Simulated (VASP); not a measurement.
Set up this calculation in VASP 6.6.1, as the native input.

* Task: single point
* Functional: PBE
* Potentials or basis: VASP PAW PBE potentials, release 64 (Cs_sv, Ca_sv, Br)
* Cutoff: 520 eV
* k mesh: 6 × 6 × 6
* Occupations: gaussian, width 0.05 eV
* Spin: no spin polarisation
* Dipole correction: no
* Further INCAR settings: ALGO = Fast; EDIFF = 1e-07; NBANDS = 28

The structure of CsCaBr3 lies in POSCAR:

```
CsCaBr3
1.0
    5.7804706482     -0.6185743498     -0.6185743498
   -0.6185743498      5.7804706482     -0.6185743498
   -0.6185743498     -0.6185743498      5.7804706482
Cs Ca Br
1 1 3
Direct
    0.0000000000      0.0000000000      0.0000000000
    0.5000000000      0.5000000000      0.5000000000
    0.5000000000      0.0000000000      0.5000000000
    0.0000000000      0.5000000000      0.5000000000
    0.5000000000      0.5000000000      0.0000000000
```

The cell comes from a database or a generator and needn't be the stable form of this composition.

One way to write it, as run:

INCAR

```
PREC = Accurate ; ENCUT = 520
EDIFF = 1E-7 ; ISMEAR = 0
SIGMA = 0.05 ; LREAL = False
LASPH = True ; NELM = 100
ALGO = Fast ; ISIF = 2
LWAVE = False ; LCHARG = False
GGA = PE ; NBANDS = 28
```

KPOINTS

```
Automatic mesh
0
Gamma
  6 6 6
```

Potentials or basis: VASP PAW PBE potentials, release 64 (Cs_sv, Ca_sv, Br).

Launch:

```sh
$ cat potpaw_PBE.64/Cs_sv/POTCAR potpaw_PBE.64/Ca_sv/POTCAR potpaw_PBE.64/Br/POTCAR > POTCAR
$ mpirun -np 1 vasp_std > vasp.out
```

It gave:

```
Pressure               : 0.9 GPa
Band gap on the k mesh : 3.23 eV, indirect (least direct gap 3.31 eV)
```

Caveat: spin-orbit coupling is left out, which moves the levels of the heavy elements.

Wall time 2.7 min on 1 thread of Intel(R) Xeon(R) 6975P-C (Granite Rapids), on a shared host, peak memory 0.41 GiB.
